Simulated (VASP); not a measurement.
**MgO (Periclase): excitons from the Bethe-Salpeter equation**

What does the electron-hole attraction do to the spectrum of MgO (Periclase)? The cell is of the rock-salt type, one of the forms listed for this formula. The start is a cell from a database of measured crystal structures.

Main program and level: VASP 6.6.1; PBE; plane waves and PAW (Mg_GW, O_GW), in the first sound run; inputs show where later runs differ.

Experimental background.

For MgO, rocksalt (bulk crystal), “Electronic structure of alkaline earth and post-transition metal oxides” (2009, arxiv:0908.1581) quotes earlier work: band gap (literature experimental gap) 7.83 eV [Literature value based on experiment; other listed experimental values range from 7.7 to …].

This is a report of a sequence of runs, with most program output left out.

The database entry behind the starting cell differs from later determinations by our own check (about 0.1 % long), so it need not match the best structure at ambient conditions.

### 1. The starting structure

It takes space group Fm-3m (No. 225, cubic). Conventional cell: a = 4.217 Å, b = 4.217 Å, c = 4.217 Å, α = 90.00°, β = 90.00°, γ = 90.00°. Nearest to Mg lie 6 O at 2.11 Å. Nearest to O lie 6 Mg at 2.11 Å. Farther neighbours and most contacts between anions are not listed.

Coordinates:

```
Mg O
1.0
     0.00000    2.10850    2.10850
     2.10850    0.00000    2.10850
     2.10850    2.10850    0.00000
Mg O
1 1
Direct
  0.00000 0.00000 0.00000
  0.50000 0.50000 0.50000
```

### 2. Ground state

The orbitals come from a self-consistent PBE run with a tight EDIFF and a narrow smearing. KPOINTS_OPT adds the bands along a path, which shows whether the mesh holds the band edges.

INCAR reads:

```
SYSTEM = MgO
PREC = Accurate
ENCUT = 440
EDIFF = 1E-08
NELM = 100
ISMEAR = 0
SIGMA = 0.01
LREAL = .FALSE.
ALGO = Normal
GGA = PE
NBANDS = 10
LORBIT = 11
LWAVE = .TRUE.
LCHARG = .FALSE.
KPAR = 8
```

POSCAR reads:

```
MgO
1.0
    0.0000000000      2.1085000000      2.1085000000
    2.1085000000      0.0000000000      2.1085000000
    2.1085000000      2.1085000000      0.0000000000
Mg O
1 1
Direct
    0.0000000000      0.0000000000      0.0000000000
    0.5000000000      0.5000000000      0.5000000000
```

KPOINTS reads:

```
Automatic mesh
0
Gamma
4 4 4
0 0 0
```

KPOINTS_OPT reads:

```
Line mode
12
Line-mode
Reciprocal
  0.00000000   0.00000000   0.00000000 GAMMA
  0.50000000   0.00000000   0.50000000 X

  0.50000000   0.00000000   0.50000000 X
  0.50000000   0.25000000   0.75000000 W

  0.50000000   0.25000000   0.75000000 W
  0.37500000   0.37500000   0.75000000 K

  0.37500000   0.37500000   0.75000000 K
  0.00000000   0.00000000   0.00000000 GAMMA

  0.00000000   0.00000000   0.00000000 GAMMA
  0.50000000   0.50000000   0.50000000 L

  0.50000000   0.50000000   0.50000000 L
  0.62500000   0.25000000   0.62500000 U

  0.62500000   0.25000000   0.62500000 U
  0.50000000   0.25000000   0.75000000 W

  0.50000000   0.25000000   0.75000000 W
  0.50000000   0.50000000   0.50000000 L

  0.50000000   0.50000000   0.50000000 L
  0.37500000   0.37500000   0.75000000 K

  0.62500000   0.25000000   0.62500000 U
  0.50000000   0.00000000   0.50000000 X
```

The projector-augmented-wave data sets are Mg_GW and O_GW (PBE family, release 64).

Command:

```bash
$ mpirun -np 8 vasp_std
```

The job ended after 1.8 s (8 MPI ranks of Intel Xeon 6975P-C (Granite Rapids), shared host; peak memory 0.9 GiB; 9.4 s of CPU time).

Numbers from this step:

```
free energy (TOTEN)               : -11.91 eV
Fermi energy                      : 3.302 eV
pressure                          : -0.2627 GPa
least gap on mesh and path        : 4.683 eV
least direct gap on mesh and path : 4.683 eV
```

The highest empty bands on the path are converged less tightly, to about 0.1 eV. Electronic bands along the path, in eV, zero at the valence-band top; v1 is the highest filled band, c1 the lowest empty one:

| point | v3 | v2 | v1 | c1 | c2 |
| --- | --- | --- | --- | --- | --- |
| Γ | 0.00 | 0.00 | 0.00 | 4.68 | 15.78 |
| 0.55 of the way | -2.88 | -0.82 | -0.82 | 8.40 | 10.80 |
| X | -4.07 | -1.34 | -1.34 | 9.11 | 9.91 |
| 0.55 of the way | -3.72 | -1.98 | -1.59 | 10.13 | 10.94 |
| W | -2.95 | -2.95 | -1.76 | 11.62 | 11.62 |
| 0.45 of the way | -3.32 | -2.70 | -1.50 | 10.74 | 11.88 |
| K | -3.48 | -2.70 | -1.14 | 10.07 | 11.72 |
| 0.45 of the way | -3.14 | -1.39 | -0.46 | 8.50 | 11.85 |
| Γ | 0.00 | 0.00 | 0.00 | 4.68 | 15.78 |
| 0.55 of the way | -2.95 | -0.38 | -0.38 | 7.25 | 12.41 |
| L | -4.61 | -0.65 | -0.65 | 7.87 | 12.56 |
| 0.45 of the way | -4.21 | -1.57 | -0.81 | 9.05 | 12.31 |
| U | -3.48 | -2.70 | -1.14 | 10.07 | 11.72 |
| 0.45 of the way | -3.37 | -2.69 | -1.40 | 10.55 | 11.83 |
| W | -2.95 | -2.95 | -1.76 | 11.62 | 11.62 |
| 0.45 of the way | -3.88 | -2.08 | -1.05 | 9.89 | 12.09 |
| L | -4.61 | -0.65 | -0.65 | 7.87 | 12.56 |
| 0.45 of the way | -4.21 | -1.57 | -0.81 | 9.05 | 12.31 |
| K | -3.48 | -2.70 | -1.14 | 10.07 | 11.72 |
| jump to U | -3.48 | -2.70 | -1.14 | 10.07 | 11.72 |
| 0.45 of the way | -3.89 | -1.87 | -1.28 | 9.54 | 10.53 |
| X | -4.07 | -1.34 | -1.34 | 9.11 | 9.91 |

Of the projections kept (Mg, O), the largest for each band there; the rest of the weight can lie on other orbitals:

| point | v3 | v2 | v1 | c1 | c2 |
| --- | --- | --- | --- | --- | --- |
| Γ | O 0.98 | O 0.98 | O 0.98 | O 0.54 | Mg 1.00 |
| X | O 0.84 | O 0.93 | O 0.93 | Mg 1.00 | Mg 0.89 |
| W | O 0.87 | O 0.87 | O 0.89 | O 0.68 | O 0.68 |
| K | O 0.86 | O 0.86 | O 0.94 | Mg 0.68 | Mg 0.67 |
| Γ | O 0.98 | O 0.98 | O 0.98 | O 0.54 | Mg 1.00 |
| L | O 0.79 | O 0.96 | O 0.96 | Mg 0.60 | O 0.72 |

The cell has a gap of 4.68 eV on mesh and path.

### 3. Empty bands

The next step needs empty bands that the ground-state run didn't converge, so the Hamiltonian is diagonalised exactly for NBANDS bands, in a single step. LOPTICS writes the k-derivatives of the orbitals (WAVEDER), which give the long-wavelength limit of the screening.

INCAR reads:

```
SYSTEM = MgO
PREC = Accurate
ENCUT = 440
ISMEAR = 0
SIGMA = 0.01
LREAL = .FALSE.
GGA = PE
NBANDS = 48
ALGO = Exact
NELM = 1
LWAVE = .TRUE.
LCHARG = .FALSE.
LOPTICS = .TRUE.
NEDOS = 1000
CSHIFT = 0.1
```

POSCAR is that of step 2.

KPOINTS is that of step 2.

Command:

```bash
$ mpirun -np 8 vasp_std
```

Run time: 1.2 s. Hardware: 8 MPI ranks; peak memory 0.83 GiB; 4.8 s of CPU time.

The gap is read on the k-mesh alone, so it is an upper bound where the band edges lie off the mesh.

A gap read on the k-mesh alone can miss the band edges.

This step gave:

| Quantity | Value |
| --- | --- |
| gap on the k-mesh | 4.683 eV |
| least direct gap on the k-mesh | 4.683 eV |

WAVECAR now holds 48 bands for 8 electrons. Its independent-particle dielectric tensor has xx, yy, zz = 3.4, 3.4, 3.4 on this mesh, which isn't tested for convergence in mesh or bands and lacks local fields.

### 4. G0W0

This step: G0W0 on PBE; plane waves and PAW (Mg_GW, O_GW) (VASP 6.6.1).

G0W0 keeps orbitals and screening fixed and shifts each of the lowest NBANDSGW levels once. LWAVE keeps the quasiparticle levels in WAVECAR, and the W files hold the screened interaction for the next step.

INCAR reads:

```
SYSTEM = MgO
PREC = Accurate
ENCUT = 440
ISMEAR = 0
SIGMA = 0.01
LREAL = .FALSE.
GGA = PE
NBANDS = 48
ALGO = EVGW0
NELMGW = 1
ENCUTGW = 100
NOMEGA = 48
PRECFOCK = Fast
NBANDSGW = 16
LWAVE = .TRUE.
LCHARG = .FALSE.
```

POSCAR is that of step 3.

KPOINTS is that of step 3.

Command:

```bash
$ mpirun -np 8 vasp_std
```

It took 2.4 s on 8 MPI ranks; peak memory 0.81 GiB.

Numbers from this step:

```yaml
quasiparticle_gap_on_the_mesh: 7.019 eV
smallest_direct_quasiparticle_gap_on_the_mesh: 7.019 eV
gap_of_the_starting_orbitals_on_the_mesh: 4.683 eV
```

GW takes the gap from 4.683 to 7.019 eV. The value holds for 48 bands, ENCUTGW = 100 eV and this mesh, and isn't shown to be converged in them.

### 5. BSE, Tamm-Dancoff

This step: BSE on G0W0 on PBE; plane waves and PAW (Mg_GW, O_GW) (VASP 6.6.1).

The Bethe-Salpeter equation adds the screened attraction of electron and hole to the quasiparticle pairs; ANTIRES = 0 leaves out the coupling to antiresonant pairs.

INCAR reads:

```
SYSTEM = MgO
PREC = Accurate
ENCUT = 440
ISMEAR = 0
SIGMA = 0.01
LREAL = .FALSE.
GGA = PE
NBANDS = 48
ALGO = BSE
NBANDSO = 3
NBANDSV = 4
OMEGAMAX = 25
NEDOS = 1000
CSHIFT = 0.1
PRECFOCK = Fast
LWAVE = .FALSE.
LCHARG = .FALSE.
ENCUTGW = 100
ANTIRES = 0
```

POSCAR is that of step 4.

KPOINTS is that of step 4.

Command:

```bash
$ mpirun -np 8 vasp_std
```

Run time: 1.2 s. Hardware: 8 MPI ranks; peak memory 0.91 GiB; 4.9 s of CPU time.

This step gave:

```
lowest excitation                     : 5.761 eV
direct gap less the lowest excitation : 1.258 eV
```

The imaginary dielectric function, xx has structure finer than the step of the table below, so its rows give means over 1 eV, whole bins alone (the curve runs from 0 to 25 eV). Peaks (eV: height): 5.8: 10.8, 8.3: 27.4, 9.6: 7.13, 11.3: 19.6, 12.1: 5.62, 15.8: 7.59, 16.8: 6.43.

From 3 filled and 4 empty bands alone, without any pair above OMEGAMAX = 25 eV, so strength is missing wherever others contribute; lines are broadened by CSHIFT, which also makes the tail under the first line. Table of imaginary dielectric function, xx by photon energy; means over each step:

| photon energy (eV) | imaginary dielectric function, xx |
| --- | --- |
| 1 | 0.00601 |
| 2 | 0.0136 |
| 3 | 0.0262 |
| 4 | 0.0576 |
| 5 | 0.347 |
| 6 | 2.90 |
| 7 | 0.288 |
| 8 | 6.84 |
| 9 | 1.84 |
| 10 | 2.70 |
| 11 | 5.31 |
| 12 | 2.78 |
| 13 | 1.58 |
| 14 | 0.970 |
| 15 | 2.73 |
| 16 | 3.19 |
| 17 | 2.25 |
| 18 | 2.00 |
| 19 | 0.591 |
| 20 | 0.538 |
| 21 | 0.349 |
| 22 | 0.118 |
| 23 | 0.158 |
| 24 | 0.0180 |

Some of the lowest 40 states alone, with states under 2.5 meV apart joined, scaled to the strongest line shown. Lines of the exciton spectrum (strongest = 100):

| position (eV) | lines merged | oscillator strength |
| --- | --- | --- |
| 5.761 | 3 | 39 |
| 8.342 | 3 | 100 |
| 8.698 | 3 | 0.0 |
| 8.710 | 2 | 0.0 |
| 8.785 | 3 | 0.0 |
| 8.802 | 2 | 0.0 |
| 8.824 | 3 | 0.0 |
| 9.629 | 3 | 25 |
| 9.656 | 3 | 0.0 |
| 9.672 | 2 | 0.0 |
| 10.326 | 3 | 12 |
| 10.339 | 3 | 0.0 |
| 10.384 | 3 | 0.0 |
| 10.459 | 3 | 0.0 |

The lowest excitation lies at 5.761 eV, -1258 meV against the direct gap of these orbitals. No second mesh in this session tests these energies, peaks and heights.

### 6. Independent quasiparticles

This step: BSE on G0W0 on PBE, independent quasiparticles; plane waves and PAW (Mg_GW, O_GW) (VASP 6.6.1).

With LADDER and LHARTREE off the pairs don't interact at all, so the lowest line must equal the direct gap.

INCAR, as its differences from that of step 5:

```diff
@@ -19 +19,3 @@
 ANTIRES = 0
+LADDER = .FALSE.
+LHARTREE = .FALSE.
```

POSCAR is that of step 5.

KPOINTS is that of step 5.

Command:

```bash
$ mpirun -np 8 vasp_std
```

The job ended after 1 s (8 MPI ranks; peak memory 0.9 GiB).

Numbers from this step:

```
lowest excitation : 7.019 eV
```

The imaginary dielectric function, xx has structure finer than the step of the table below, so its rows give means over 0.5 eV, whole bins alone (the curve runs from 0 to 25 eV). Peaks (eV: height): 9.96: 12.8, 10.89: 6.78, 12.89: 9.06, 13.34: 18.4, 14.14: 6.35, 18.17: 7.37, 19.47: 8.25.

From 3 filled and 4 empty bands alone, without any pair above OMEGAMAX = 25 eV, so strength is missing wherever others contribute; lines are broadened by CSHIFT, which also makes the tail under the first line. The imaginary dielectric function, xx by photon energy; means over each step:

photon energy (eV), imaginary dielectric function, xx and a bar:
```
      0.5        0.0 
      1.0        0.0 
      1.5        0.0 
      2.0        0.0 
      2.5        0.0 
      3.0        0.0 
      3.5        0.0 
      4.0        0.0 
      4.5        0.0 
      5.0        0.0 
      5.5        0.0 
      6.0        0.1 
      6.5        0.3 #
      7.0        2.8 ###########
      7.5        0.4 #
      8.0        0.1 
      8.5        0.1 
      9.0        0.2 #
      9.5        0.8 ###
     10.0        6.2 ########################
     10.5        1.3 #####
     11.0        3.2 ############
     11.5        2.4 #########
     12.0        0.9 ###
     12.5        1.6 ######
     13.0        6.7 ##########################
     13.5        7.9 ##############################
     14.0        3.9 ###############
     14.5        1.9 #######
     15.0        0.5 ##
     15.5        1.1 ####
     16.0        0.6 ##
     16.5        3.8 ###############
     17.0        3.2 ############
     17.5        2.5 ##########
     18.0        3.9 ###############
     18.5        3.2 ############
     19.0        2.5 #########
     19.5        4.8 ##################
     20.0        1.6 ######
     20.5        1.1 ####
     21.0        1.6 ######
     21.5        1.2 ####
     22.0        0.3 #
     22.5        1.0 ####
     23.0        0.3 #
     23.5        0.1 
     24.0        0.5 ##
     24.5        0.1 #
```

The lowest excitation lies at 7.019 eV, +1258 meV against the Tamm-Dancoff singlet. No second mesh in this session tests these energies, peaks and heights.

### 7. Summary

This step: BSE on G0W0 on PBE; plane waves and PAW (VASP 6.6.1).

This step runs nothing: it gathers the runs above.

Cost is wall time times ranks on a shared host, for this step alone, without the steps before it. Excitations by level:

| level | first excitation (eV) | cost (core minutes) |
| --- | --- | --- |
| BSE, Tamm-Dancoff | 5.761 | 0.16 |
| independent quasiparticles | 7.019 | 0.13 |

### 8. What came out

```yaml
bse_tamm_dancoff: lowest vertical excitation 5.761 eV; direct gap 7.019 eV
independent_quasiparticles: lowest vertical excitation 7.019 eV; direct gap 7.019 eV
```

The Bethe-Salpeter equation puts the lowest vertical singlet excitation at 5.761 eV, 1.26 eV below the direct gap of 7.019 eV; the states within 10 meV of it carry 39 % of the strength of the strongest such group among the lowest 40 states. Attraction and local fields together move the centre of weight of eps2 xx over the computed range by -2.91 eV against the run of independent quasiparticles. The spectra were run on one mesh, so the distance from the gap isn't shown to be converged; coarse meshes tend to overstate it. Bands, response cutoff and mesh of the GW step weren't tested in this session. Only the bands set by NBANDSO and NBANDSV form pairs, and any pair above OMEGAMAX = 25 eV is dropped, so the spectrum is that of this window; the window can cut degenerate bands. Not tabulated here, as repeats of values shown or as unfit to read for their mesh, reference level or band range: eps2 curves (empty bands); eps1 curves and static values (BSE, empty bands, independent quasiparticles); line lists of runs without attraction (independent quasiparticles).

Calculation against experiment:

| quantity | measured | PBE | G0W0 on PBE |
| --- | --- | --- | --- |
| band gap (least gap) (eV) | 7.83 | 4.68 (-3.15 eV) | 7.02 (-0.81 eV) |

Measured values from arxiv:0908.1581 (2009).

**Verdict.** For the band gap, of the levels listed nearest comes G0W0 on PBE (-0.81 eV, fair agreement) and farthest PBE (-3.15 eV, a clear miss). Zero-point and thermal motion shift the measured gap. No cell relaxation is part of this session.

[Lines on the potential files, build, host, timing and source positions are cut from VASP's logs without a mark.]

[Logs are printed without paths, hosts, clocks, repeated set-up lines and the standing remarks that a program may print on its own settings, such as how far it seeks lower states.]

[Hosts, paths, dates, database ids (printed as entryN), source tags and the programs' standing remarks are cut or masked in the printed files.]

[Pressures printed for these runs are not shown converged in the cutoff: they can be off by several GPa and have the wrong sign.]

[In band tables of VASP the shares of atoms and orbitals are scaled to a sum of 1 inside the atoms' spheres.]
